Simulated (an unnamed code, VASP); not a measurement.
# Cross-check of HfO2 between VASP and the unnamed code, part 2 of 2

One calculation is typed for both programs; each brings its own data sets. How far apart do they land? The cell is taken from a series of runs on this material, whose earlier steps may have relaxed, scaled, displaced or heated it; both programs get it as it stands.

VASP 6.6.1 and the unnamed code.

So far: Starting point; the unnamed code: dielectric response, PBE.

## (3) VASP: dielectric response, PBE

Level of this step: PBE; plane waves and PAW (Hf_pv, O) (VASP).

The same cell, functional and mesh now go to VASP, with its own data sets.

Lines of VASP's logs that name or quote its potential files are left out.

The input, INCAR:

```
SYSTEM = HfO2
PREC = Accurate
ENCUT = 520
EDIFF = 1E-08
NELM = 120
ISMEAR = 0
SIGMA = 0.01
LREAL = .FALSE.
ALGO = Normal
GGA = PE
NBANDS = 56
LASPH = .TRUE.
LORBIT = 11
LWAVE = .FALSE.
LCHARG = .FALSE.
ISIF = 2
LEPSILON = .TRUE.
GGA_COMPAT = .FALSE.
EFERMI = MIDGAP
KPAR = 2
```

The input, POSCAR:

```
HfO2
1.0
    5.1180000000      0.0000000000      0.0000000000
    0.0000000000      5.1857000000      0.0000000000
   -0.8586630598      0.0000000000      5.2138671406
Hf O
4 8
Direct
    0.2755000000      0.0397000000      0.2080000000
    0.7245000000      0.5397000000      0.2920000000
    0.7245000000      0.9603000000      0.7920000000
    0.2755000000      0.4603000000      0.7080000000
    0.4487000000      0.7581000000      0.4801000000
    0.5513000000      0.2581000000      0.0199000000
    0.5513000000      0.2419000000      0.5199000000
    0.4487000000      0.7419000000      0.9801000000
    0.0742000000      0.3316000000      0.3467000000
    0.9258000000      0.8316000000      0.1533000000
    0.9258000000      0.6684000000      0.6533000000
    0.0742000000      0.1684000000      0.8467000000
```

The input, KPOINTS:

```
Automatic mesh
0
Gamma
4 4 4
0 0 0
```

PAW data sets: Hf_pv and O (PBE family, release 64).

Launch:

```
> mpirun -np 2 vasp_std
```

Numbers of over 12 decimals in the logs are rounded to 6 here.

Log:

```text
[banner, memory and clock lines left out]
running    2 mpi-ranks, on    1 nodes
 distrk:  each k-point on    1 cores,    2 groups
 distr:  one band on    1 cores,    1 groups

 POSCAR found type information on POSCAR HfO
 POSCAR found :  2 types and      12 ions
 LDA part: xc-table for (Slater+PW92), standard interpolation
 POSCAR, INCAR and KPOINTS ok, starting setup
 FFT: planning ... GRIDC
 FFT: planning ... GRID_SOFT
 FFT: planning ... GRID
 WAVECAR not read
 entering main loop
       N       E                     dE             d eps       ncg     rms          rms(c)
DAV:   1     0.566068741120E+03    0.56607E+03   -0.50318E+04  3360   0.157E+03
DAV:   2    -0.107620156768E+03   -0.67369E+03   -0.65229E+03  4216   0.405E+02
DAV:   3    -0.143315624068E+03   -0.35695E+02   -0.35540E+02  3904   0.848E+01
DAV:   4    -0.143800242494E+03   -0.48462E+00   -0.48374E+00  4248   0.108E+01
DAV:   5    -0.143807588076E+03   -0.73456E-02   -0.73430E-02  4000   0.124E+00    0.108E+02
DAV:   6    -0.122305331546E+03    0.21502E+02   -0.11090E+02  3760   0.420E+01    0.902E+01
DAV:   7    -0.122074761655E+03    0.23057E+00   -0.55338E+00  4144   0.113E+01    0.540E+01
DAV:   8    -0.122070648462E+03    0.41132E-02   -0.54360E-01  3864   0.416E+00    0.121E+01
DAV:   9    -0.122029065359E+03    0.41583E-01   -0.18720E-01  3808   0.220E+00    0.418E+00
DAV:  10    -0.122028152908E+03    0.91245E-03   -0.16537E-02  4192   0.630E-01    0.442E-01
DAV:  11    -0.122028183243E+03   -0.30334E-04   -0.17352E-03  4040   0.238E-01    0.277E-01
DAV:  12    -0.122028398970E+03   -0.21573E-03   -0.48897E-04  3888   0.105E-01    0.187E-01
DAV:  13    -0.122028402267E+03   -0.32978E-05   -0.10595E-04  4072   0.444E-02    0.100E-01
DAV:  14    -0.122028406929E+03   -0.46620E-05   -0.17765E-05  4272   0.210E-02    0.487E-02
DAV:  15    -0.122028408713E+03   -0.17837E-05   -0.23641E-06  4032   0.708E-03    0.108E-02
DAV:  16    -0.122028408361E+03    0.35220E-06   -0.23139E-07  4056   0.232E-03    0.514E-03
DAV:  17    -0.122028408359E+03    0.18617E-08   -0.25250E-07  3912   0.230E-03    0.283E-03
DAV:  18    -0.122028408417E+03   -0.57536E-07   -0.29894E-08  3384   0.778E-04    0.384E-04
DAV:  19    -0.122028408430E+03   -0.13813E-07   -0.13879E-09  2368   0.184E-04    0.322E-04
DAV:  20    -0.122028408425E+03    0.54661E-08   -0.25199E-10  2328   0.808E-05
   1 F= -.12202841E+03 E0= -.12202841E+03  d E =0.000000E+00
 Linear response reoptimize wavefunctions to high precision
DAV:   1    -0.122028408427E+03   -0.16062E-08   -0.43653E-10  2328   0.949E-05
DAV:   2    -0.122028408427E+03    0.10914E-10   -0.73785E-11  2280   0.393E-05
 Linear response G [H, r] |phi>, progress :
  Direction:   1
       N       E                     dE             d eps       ncg     rms
RMM:   1    -0.368793324622E+03   -0.36879E+03    0.28379E+03  4831   0.236E+02
RMM:   2    -0.354629073892E+03    0.14164E+02   -0.15646E+02  5414   0.422E+01
RMM:   3    -0.356419660056E+03   -0.17906E+01   -0.11831E+01  6533   0.786E+00
RMM:   4    -0.356500666659E+03   -0.81007E-01   -0.84634E-01  7149   0.176E+00
RMM:   5    -0.356498465657E+03    0.22010E-02   -0.46390E-02  6668   0.413E-01
RMM:   6    -0.356498936507E+03   -0.47085E-03   -0.49808E-03  7041   0.112E-01
RMM:   7    -0.356498977691E+03   -0.41184E-04   -0.24591E-04  6897   0.318E-02
RMM:   8    -0.356498946204E+03    0.31488E-04    0.22319E-04  6944   0.122E-02
RMM:   9    -0.356499018848E+03   -0.72645E-04    0.92025E-05  6525   0.834E-03
RMM:  10    -0.356499033655E+03   -0.14806E-04    0.50701E-04  6395   0.736E-03
RMM:  11    -0.356498950542E+03    0.83113E-04    0.10193E-03  6358   0.719E-03
RMM:  12    -0.356498962983E+03   -0.12441E-04   -0.51389E-04  5905   0.709E-03
RMM:  13    -0.356498968865E+03   -0.58821E-05    0.10708E-04  5760   0.708E-03
 Linear response G [H, r] |phi>, progress :
  Direction:   2
       N       E                     dE             d eps       ncg     rms
RMM:   1    -0.365695377866E+03   -0.36570E+03    0.29359E+03  4789   0.237E+02
RMM:   2    -0.354345678480E+03    0.11350E+02   -0.16326E+02  5396   0.425E+01
RMM:   3    -0.356267889912E+03   -0.19222E+01   -0.12188E+01  6562   0.799E+00
RMM:   4    -0.356350046807E+03   -0.82157E-01   -0.87134E-01  7216   0.176E+00
RMM:   5    -0.356347933130E+03    0.21137E-02   -0.46259E-02  6657   0.408E-01
RMM:   6    -0.356348360223E+03   -0.42709E-03   -0.50309E-03  7069   0.110E-01
RMM:   7    -0.356348381405E+03   -0.21182E-04   -0.47620E-04  6909   0.324E-02
RMM:   8    -0.356348386575E+03   -0.51695E-05   -0.77177E-04  6979   0.124E-02
RMM:   9    -0.356348385629E+03    0.94618E-06   -0.27802E-04  6616   0.853E-03
RMM:  10    -0.356348381194E+03    0.44351E-05   -0.12700E-03  6496   0.760E-03
RMM:  11    -0.356348397280E+03   -0.16087E-04   -0.60817E-04  6407   0.738E-03
RMM:  12    -0.356348400275E+03   -0.29947E-05   -0.91717E-04  5967   0.731E-03
RMM:  13    -0.356348392487E+03    0.77880E-05   -0.28890E-04  5797   0.728E-03
[...]
RMM:   3    -0.357235494145E+03   -0.20644E+01   -0.13072E+01  6507   0.790E+00
RMM:   4    -0.357305788200E+03   -0.70294E-01   -0.92070E-01  7133   0.178E+00
RMM:   5    -0.357303074641E+03    0.27136E-02   -0.49011E-02  6613   0.414E-01
RMM:   6    -0.357303454404E+03   -0.37976E-03   -0.54108E-03  7044   0.113E-01
[...]
dielectric tensor                  component  2 :     0.011     5.055    -0.082
 Linear response to external field (no local field effect), progress :
  Direction:   3
       N       E                     dE             d eps       ncg     rms          rms(c)
RMM:   1    -0.140246149168E+01   -0.14025E+01   -0.53233E+00  6826   0.473E+00
RMM:   2    -0.143894035622E+01   -0.36479E-01   -0.51963E-02  5743   0.840E-01
RMM:   3    -0.143997435370E+01   -0.10340E-02   -0.24295E-03  5739   0.107E-01
RMM:   4    -0.144005018998E+01   -0.75836E-04   -0.11374E-04  6031   0.233E-02
RMM:   5    -0.144005471895E+01   -0.45290E-05   -0.12145E-05  5905   0.556E-03
RMM:   6    -0.144005526651E+01   -0.54756E-06   -0.19522E-06  5643   0.172E-03
RMM:   7    -0.144005530193E+01   -0.35423E-07   -0.12361E-06  5197   0.826E-04
RMM:   8    -0.144005530762E+01   -0.56871E-08   -0.11847E-06  4587   0.604E-04
RMM:   9    -0.144005530899E+01   -0.13675E-08   -0.12888E-06  4377   0.557E-04
RMM:  10    -0.144005531517E+01   -0.61842E-08   -0.13192E-06  4116   0.545E-04
RMM:  11    -0.144005531887E+01   -0.36955E-08   -0.14419E-06  4118   0.546E-04
RMM:  12    -0.144005532129E+01   -0.24254E-08   -0.20582E-06  4135   0.550E-04
 change of polarisation eV/A/(eV/A) component  3 :     0.092    -0.063     2.880
 dielectric tensor                  component  3 :     0.120    -0.082     4.766
 Linear response to external field, progress :
  Direction:   1
       N       E                     dE             d eps       ncg     rms          rms(c)
RMM:   1    -0.150647446402E+01   -0.15065E+01   -0.60585E+00  6837   0.477E+00
RMM:   2    -0.154216376767E+01   -0.35689E-01   -0.55102E-02  5767   0.850E-01    0.364E+00
RMM:   3    -0.150657061672E+01    0.35593E-01   -0.10871E-01  5639   0.118E+00    0.216E+00
RMM:   4    -0.153962678007E+01   -0.33056E-01   -0.33453E-02  6023   0.779E-01    0.841E-01
RMM:   5    -0.156824611636E+01   -0.28619E-01   -0.37859E-03  6041   0.248E-01    0.390E-01
RMM:   6    -0.158010528583E+01   -0.11859E-01   -0.90590E-04  5694   0.118E-01    0.662E-02
RMM:   7    -0.158144799956E+01   -0.13427E-02   -0.17430E-04  5747   0.395E-02    0.478E-02
RMM:   8    -0.158267047662E+01   -0.12225E-02   -0.15600E-05  6048   0.164E-02    0.961E-03
RMM:   9    -0.158290416932E+01   -0.23369E-03    0.15063E-05  5926   0.589E-03    0.497E-03
RMM:  10    -0.158301506497E+01   -0.11090E-03    0.62981E-06  5921   0.218E-03    0.121E-03
RMM:  11    -0.158299776104E+01    0.17304E-04    0.82407E-06  6002   0.850E-04    0.114E-03
RMM:  12    -0.158300779007E+01   -0.10029E-04    0.11965E-05  6216   0.655E-04    0.291E-04
RMM:  13    -0.158300427000E+01    0.35201E-05    0.76212E-06  5840   0.507E-04    0.110E-04
RMM:  14    -0.158300279645E+01    0.14736E-05    0.78711E-06  4433   0.470E-04    0.735E-05
RMM:  15    -0.158300299277E+01   -0.19632E-06    0.70135E-06  4341   0.467E-04    0.186E-05
RMM:  16    -0.158300315794E+01   -0.16518E-06    0.31482E-06  4292   0.466E-04    0.938E-06
 change of polarisation eV/A/(eV/A) component  1 :     2.963     0.009     0.107
 dielectric tensor                  component  1 :     4.875     0.011     0.140
 Linear response to external field, progress :
  Direction:   2
       N       E                     dE             d eps       ncg     rms          rms(c)
RMM:   1    -0.150553046735E+01   -0.15055E+01   -0.60048E+00  6811   0.477E+00
RMM:   2    -0.154926121048E+01   -0.43731E-01   -0.55239E-02  5769   0.849E-01    0.354E+00
RMM:   3    -0.152337999890E+01    0.25881E-01   -0.40889E-02  5667   0.853E-01    0.194E+00
RMM:   4    -0.157212105746E+01   -0.48741E-01   -0.42682E-02  6053   0.850E-01    0.638E-01
RMM:   5    -0.159159311766E+01   -0.19472E-01   -0.16013E-03  5693   0.188E-01    0.169E-01
RMM:   6    -0.159952250472E+01   -0.79294E-02   -0.11858E-04  6079   0.607E-02    0.653E-02
RMM:   7    -0.159972233255E+01   -0.19983E-03   -0.36477E-05  5679   0.186E-02    0.381E-02
RMM:   8    -0.160062426374E+01   -0.90193E-03   -0.73765E-06  5750   0.115E-02    0.579E-03
RMM:   9    -0.160071702003E+01   -0.92756E-04   -0.14462E-06  5929   0.356E-03    0.426E-03
RMM:  10    -0.160080267869E+01   -0.85659E-04   -0.23032E-06  6064   0.143E-03    0.656E-04
RMM:  11    -0.160081743178E+01   -0.14753E-04   -0.24996E-06  5862   0.656E-04    0.394E-04
RMM:  12    -0.160081947874E+01   -0.20470E-05   -0.24420E-06  6086   0.572E-04    0.113E-04
RMM:  13    -0.160081973346E+01   -0.25472E-06   -0.26257E-06  4742   0.488E-04    0.174E-05
RMM:  14    -0.160081962256E+01    0.11090E-06   -0.24334E-06  4248   0.481E-04    0.786E-06
 change of polarisation eV/A/(eV/A) component  2 :     0.009     2.999    -0.062
 dielectric tensor                  component  2 :     0.011     4.921    -0.082
 Linear response to external field, progress :
  Direction:   3
       N       E                     dE             d eps       ncg     rms          rms(c)
RMM:   1    -0.140246149168E+01   -0.14025E+01   -0.53233E+00  6826   0.473E+00
RMM:   2    -0.143894057276E+01   -0.36479E-01   -0.51965E-02  5743   0.840E-01    0.342E+00
RMM:   3    -0.141117366275E+01    0.27767E-01   -0.55928E-02  5648   0.945E-01    0.174E+00
RMM:   4    -0.145077294676E+01   -0.39599E-01   -0.32400E-02  6008   0.782E-01    0.458E-01
RMM:   5    -0.146697590998E+01   -0.16203E-01   -0.15017E-03  5857   0.158E-01    0.298E-01
RMM:   6    -0.148004805080E+01   -0.13072E-01   -0.58907E-04  5632   0.113E-01    0.584E-02
RMM:   7    -0.148169187419E+01   -0.16438E-02   -0.56955E-05  5745   0.290E-02    0.397E-02
RMM:   8    -0.148234956999E+01   -0.65770E-03   -0.99445E-06  6100   0.138E-02    0.663E-03
RMM:   9    -0.148234866105E+01    0.90893E-06   -0.99337E-08  5876   0.256E-03    0.489E-03
RMM:  10    -0.148243402154E+01   -0.85360E-04   -0.50933E-07  5822   0.189E-03    0.819E-04
RMM:  11    -0.148242018091E+01    0.13841E-04    0.25073E-07  6042   0.806E-04    0.492E-04
RMM:  12    -0.148242733432E+01   -0.71534E-05    0.64219E-07  6166   0.676E-04    0.173E-04
RMM:  13    -0.148242643033E+01    0.90399E-06   -0.26558E-07  5159   0.548E-04    0.529E-05
RMM:  14    -0.148242617287E+01    0.25745E-06   -0.66235E-07  4639   0.535E-04    0.225E-05
RMM:  15    -0.148242628908E+01   -0.11621E-06   -0.74608E-07  4379   0.529E-04    0.848E-06
 change of polarisation eV/A/(eV/A) component  3 :     0.107    -0.062     2.776
 dielectric tensor                  component  3 :     0.140    -0.082     4.630
 Born effective charges drift removed
```

Hardware: 2 MPI ranks of Intel Xeon 6975P-C (Granite Rapids), shared host.

From OUTCAR (step 3):

```text
ion  position               nearest neighbor table
   1  0.276  0.040  0.208-   9 2.03  10 2.07  12 2.12   5 2.14   6 2.17   8 2.23   7 2.25   3 3.31
                             4 3.43   4 3.43   2 3.45   2 3.45   3 3.45   3 3.56
   2  0.724  0.540  0.292-  10 2.03   9 2.07  11 2.12   6 2.14   5 2.17   7 2.23   8 2.25   4 3.31
                             3 3.43   3 3.43   1 3.45   1 3.45   4 3.45   4 3.56
   3  0.724  0.960  0.792-  11 2.03  12 2.07  10 2.12   7 2.14   8 2.17   6 2.23   5 2.25   1 3.31
                             2 3.43   2 3.43   4 3.45   4 3.45   1 3.45   1 3.56
   4  0.276  0.460  0.708-  12 2.03  11 2.07   9 2.12   8 2.14   7 2.17   5 2.23   6 2.25   2 3.31
                             1 3.43   1 3.43   3 3.45   3 3.45   2 3.45   2 3.56
   5  0.449  0.758  0.480-   1 2.14   2 2.17   4 2.23   3 2.25
   6  0.551  0.258  0.020-   2 2.14   1 2.17   3 2.23   4 2.25
   7  0.551  0.242  0.520-   3 2.14   4 2.17   2 2.23   1 2.25
   8  0.449  0.742  0.980-   4 2.14   3 2.17   1 2.23   2 2.25
   9  0.074  0.332  0.347-   1 2.03   2 2.07   4 2.12
  10  0.926  0.832  0.153-   2 2.03   1 2.07   3 2.12
  11  0.926  0.668  0.653-   3 2.03   4 2.07   2 2.12
  12  0.074  0.168  0.847-   4 2.03   3 2.07   1 2.12

  LATTYP: Found a simple monoclinic cell.
 ALAT       =     5.1180000000
 B/A-ratio  =     1.0132278234
 C/A-ratio  =     1.0324540836
 COS(beta)  =    -0.1624993963

 Subroutine GETGRP returns: Found  4 space group operations
 (whereof  2 operations were pure point group operations)

The static configuration has the point symmetry S_2 .
 The point group associated with its full space group is C_2h.

 Found     30 irreducible k-points:

   k-points           NKPTS =     30   k-points in BZ     NKDIM =     30   number of bands    NBANDS=     56

   dimension x,y,z NGX =    40 NGY =   40 NGZ =   40
   dimension x,y,z NGXF=    80 NGYF=   80 NGZF=   80

   ENCUT  =  520.0 eV  38.22 Ry    6.18 a.u.   9.52  9.64  9.82*2*pi/ulx,y,z

   NELECT =      88.0000    total number of electrons

 k-points in reciprocal lattice and weights: Automatic mesh
   0.00000000  0.00000000  0.00000000       0.016
   0.25000000  0.00000000  0.00000000       0.031
   0.50000000  0.00000000  0.00000000       0.016
   0.00000000  0.25000000  0.00000000       0.031
   0.25000000  0.25000000  0.00000000       0.062
   0.50000000  0.25000000  0.00000000       0.031
   0.00000000  0.50000000  0.00000000       0.016
   0.25000000  0.50000000  0.00000000       0.031
   0.50000000  0.50000000  0.00000000       0.016
[...]
0.25000000  0.50000000  0.50000000       0.031
   0.50000000  0.50000000  0.50000000       0.016

 average (electrostatic) potential at core
       1 -37.8214       2 -37.8214       3 -37.8214       4 -37.8214       5 -70.6247
       6 -70.6247       7 -70.6247       8 -70.6247       9 -70.2580      10 -70.2580
      11 -70.2580      12 -70.2580

  Total        2.3299244      1.7069281      2.8463224      0.0000000      0.0000000      0.2309339
  in kB       26.9764489     19.7632420     32.9554351      0.0000000      0.0000000      2.6738106
  external PRESSURE =      26.5650420 kB  Pullay stress =       0.0000000 kB

  energy-cutoff  :      520.00
  volume of cell :      138.38
      direct lattice vectors                 reciprocal lattice vectors
     5.118000000  0.000000000  0.000000000     0.195388824  0.000000000  0.032178259
     0.000000000  5.185700000  0.000000000     0.000000000  0.192837997  0.000000000
    -0.858663060  0.000000000  5.213867141     0.000000000  0.000000000  0.191796218

 POSITION                                       TOTAL-FORCE (eV/Angst)
 -----------------------------------------------------------------------------------
      1.23141      0.20587      1.08448         0.159475      0.017579      0.030349
      3.45726      2.79872      1.52245        -0.159475      0.017579     -0.030349
      3.02793      4.97983      4.12938        -0.159475     -0.017579     -0.030349
      0.80208      2.38698      3.69142         0.159475     -0.017579      0.030349
      1.88420      3.93128      2.50318        -0.114100     -0.031533     -0.078796
      2.80447      1.33843      0.10376         0.114100     -0.031533      0.078796
      2.37513      1.25442      2.71069         0.114100      0.031533      0.078796
      1.45487      3.84727      5.11011        -0.114100      0.031533     -0.078796
      0.08206      1.71958      1.80765        -0.403955      0.180249     -0.117890
      4.60661      4.31243      0.79929         0.403955      0.180249      0.117890
      4.17728      3.46612      3.40622         0.403955     -0.180249      0.117890
     -0.34727      0.87327      4.41458        -0.403955     -0.180249     -0.117890
 -----------------------------------------------------------------------------------
    total drift:                                0.000000     -0.000000      0.000000

 MACROSCOPIC STATIC DIELECTRIC TENSOR (including local field effects in DFT)
 ------------------------------------------------------
           4.875196     0.000000     0.139505
           0.000000     4.921151     0.000000
           0.139513     0.000000     4.630243
 ------------------------------------------------------

 PIEZOELECTRIC TENSOR (including local field effects)  for field in x, y, z        (C/m^2)
          XX          YY          ZZ          XY          YZ          ZX
  --------------------------------------------------------------------------------
  x     0.00000     0.00000     0.00000     0.00000     0.00000     0.00000
  y     0.00000     0.00000     0.00000     0.00000     0.00000     0.00000
  z     0.00000     0.00000     0.00000     0.00000     0.00000     0.00000

 BORN EFFECTIVE CHARGES (including local field effects) (in |e|, cummulative output)
 ---------------------------------------------------------------------------------
 ion    1
    1     5.27735    -0.39399     0.22014
    2    -0.20121     5.32069     0.15783
    3     0.22578     0.34703     4.82988
 ion    2
    1     5.27735     0.39399     0.22014
    2     0.20121     5.32069    -0.15783
    3     0.22578    -0.34703     4.82988
 ion    3
    1     5.27735    -0.39399     0.22014
    2    -0.20121     5.32069     0.15783
    3     0.22578     0.34703     4.82988
 ion    4
    1     5.27735     0.39399     0.22014
    2     0.20121     5.32069    -0.15783
    3     0.22578    -0.34703     4.82988
 ion    5
    1    -2.37477     0.11593     0.00206
    2     0.17792    -2.72812     0.37375
    3    -0.04685     0.43282    -2.54337
 ion    6
    1    -2.37477    -0.11593     0.00206
    2    -0.17792    -2.72812    -0.37375
    3    -0.04685    -0.43282    -2.54337
 ion    7
    1    -2.37477     0.11593     0.00206
    2     0.17792    -2.72812     0.37375
    3    -0.04685     0.43282    -2.54337
 ion    8
    1    -2.37477    -0.11593     0.00206
    2    -0.17792    -2.72812    -0.37375
    3    -0.04685    -0.43282    -2.54337
 ion    9
    1    -2.90258     1.03824    -0.22220
    2     1.23971    -2.59257    -0.68341
    3    -0.17893    -0.70896    -2.28651
 ion   10
    1    -2.90258    -1.03824    -0.22220
    2    -1.23971    -2.59257     0.68341
    3    -0.17893     0.70896    -2.28651
 ion   11
    1    -2.90258     1.03824    -0.22220
    2     1.23971    -2.59257    -0.68341
    3    -0.17893    -0.70896    -2.28651
 ion   12
    1    -2.90258    -1.03824    -0.22220
    2    -1.23971    -2.59257     0.68341
    3    -0.17893     0.70896    -2.28651
```

## (4) Differences

Known differences besides the potentials themselves: fixed occupations in the unnamed code, narrow Gaussian smearing in VASP; VASP's response is taken on the typed mesh, the unnamed code refines its own for the field response alone; the data sets hold 152 valence electrons in the unnamed code (on its default PAW (the set named soft_2) files) and 88 in VASP; the cutoff is 420 eV in the unnamed code and 520 eV in VASP. Total energies have different zeros and are not compared.

Both answers:

```
                                     quantity  unnamed  VASP  difference
                                        ε∞ xx    4.92   4.88     +0.99 %
                                        ε∞ yy    4.97   4.92     +1.01 %
                                        ε∞ zz    4.67   4.63     +0.94 %
Born charge of Hf1 (mean of the diagonal) (e)    5.17   5.14       +0.03
 Born charge of O5 (mean of the diagonal) (e)   -2.56  -2.55       -0.01
```

## (5) Outcome

- difference in ε∞ yy (dielectric response, PBE): 1.0 %

The difference in ε∞ yy is 1.0 % (dielectric response, PBE), within the 5 % picked in this series as the mark of a large difference. The data sets hold unlike numbers of valence electrons (152 in the unnamed code and 88 in VASP), so part of the differences may come from the potentials. Such differences can come from data sets, numerical settings and the points named under the comparisons, not from the functional's error against experiment.

[Lines on the potential files, build, host, timing and source positions are cut from VASP's logs without a mark.]

[Logs are printed without paths, hosts, clocks, repeated set-up lines and the standing remarks that a program may print on its own settings, such as how far it seeks lower states.]

[Hosts, paths, dates, database ids (printed as entryN), source tags and the programs' standing remarks are cut or masked in the printed files.]

[VASP runs that did not converge can be left out without a line of their own.]
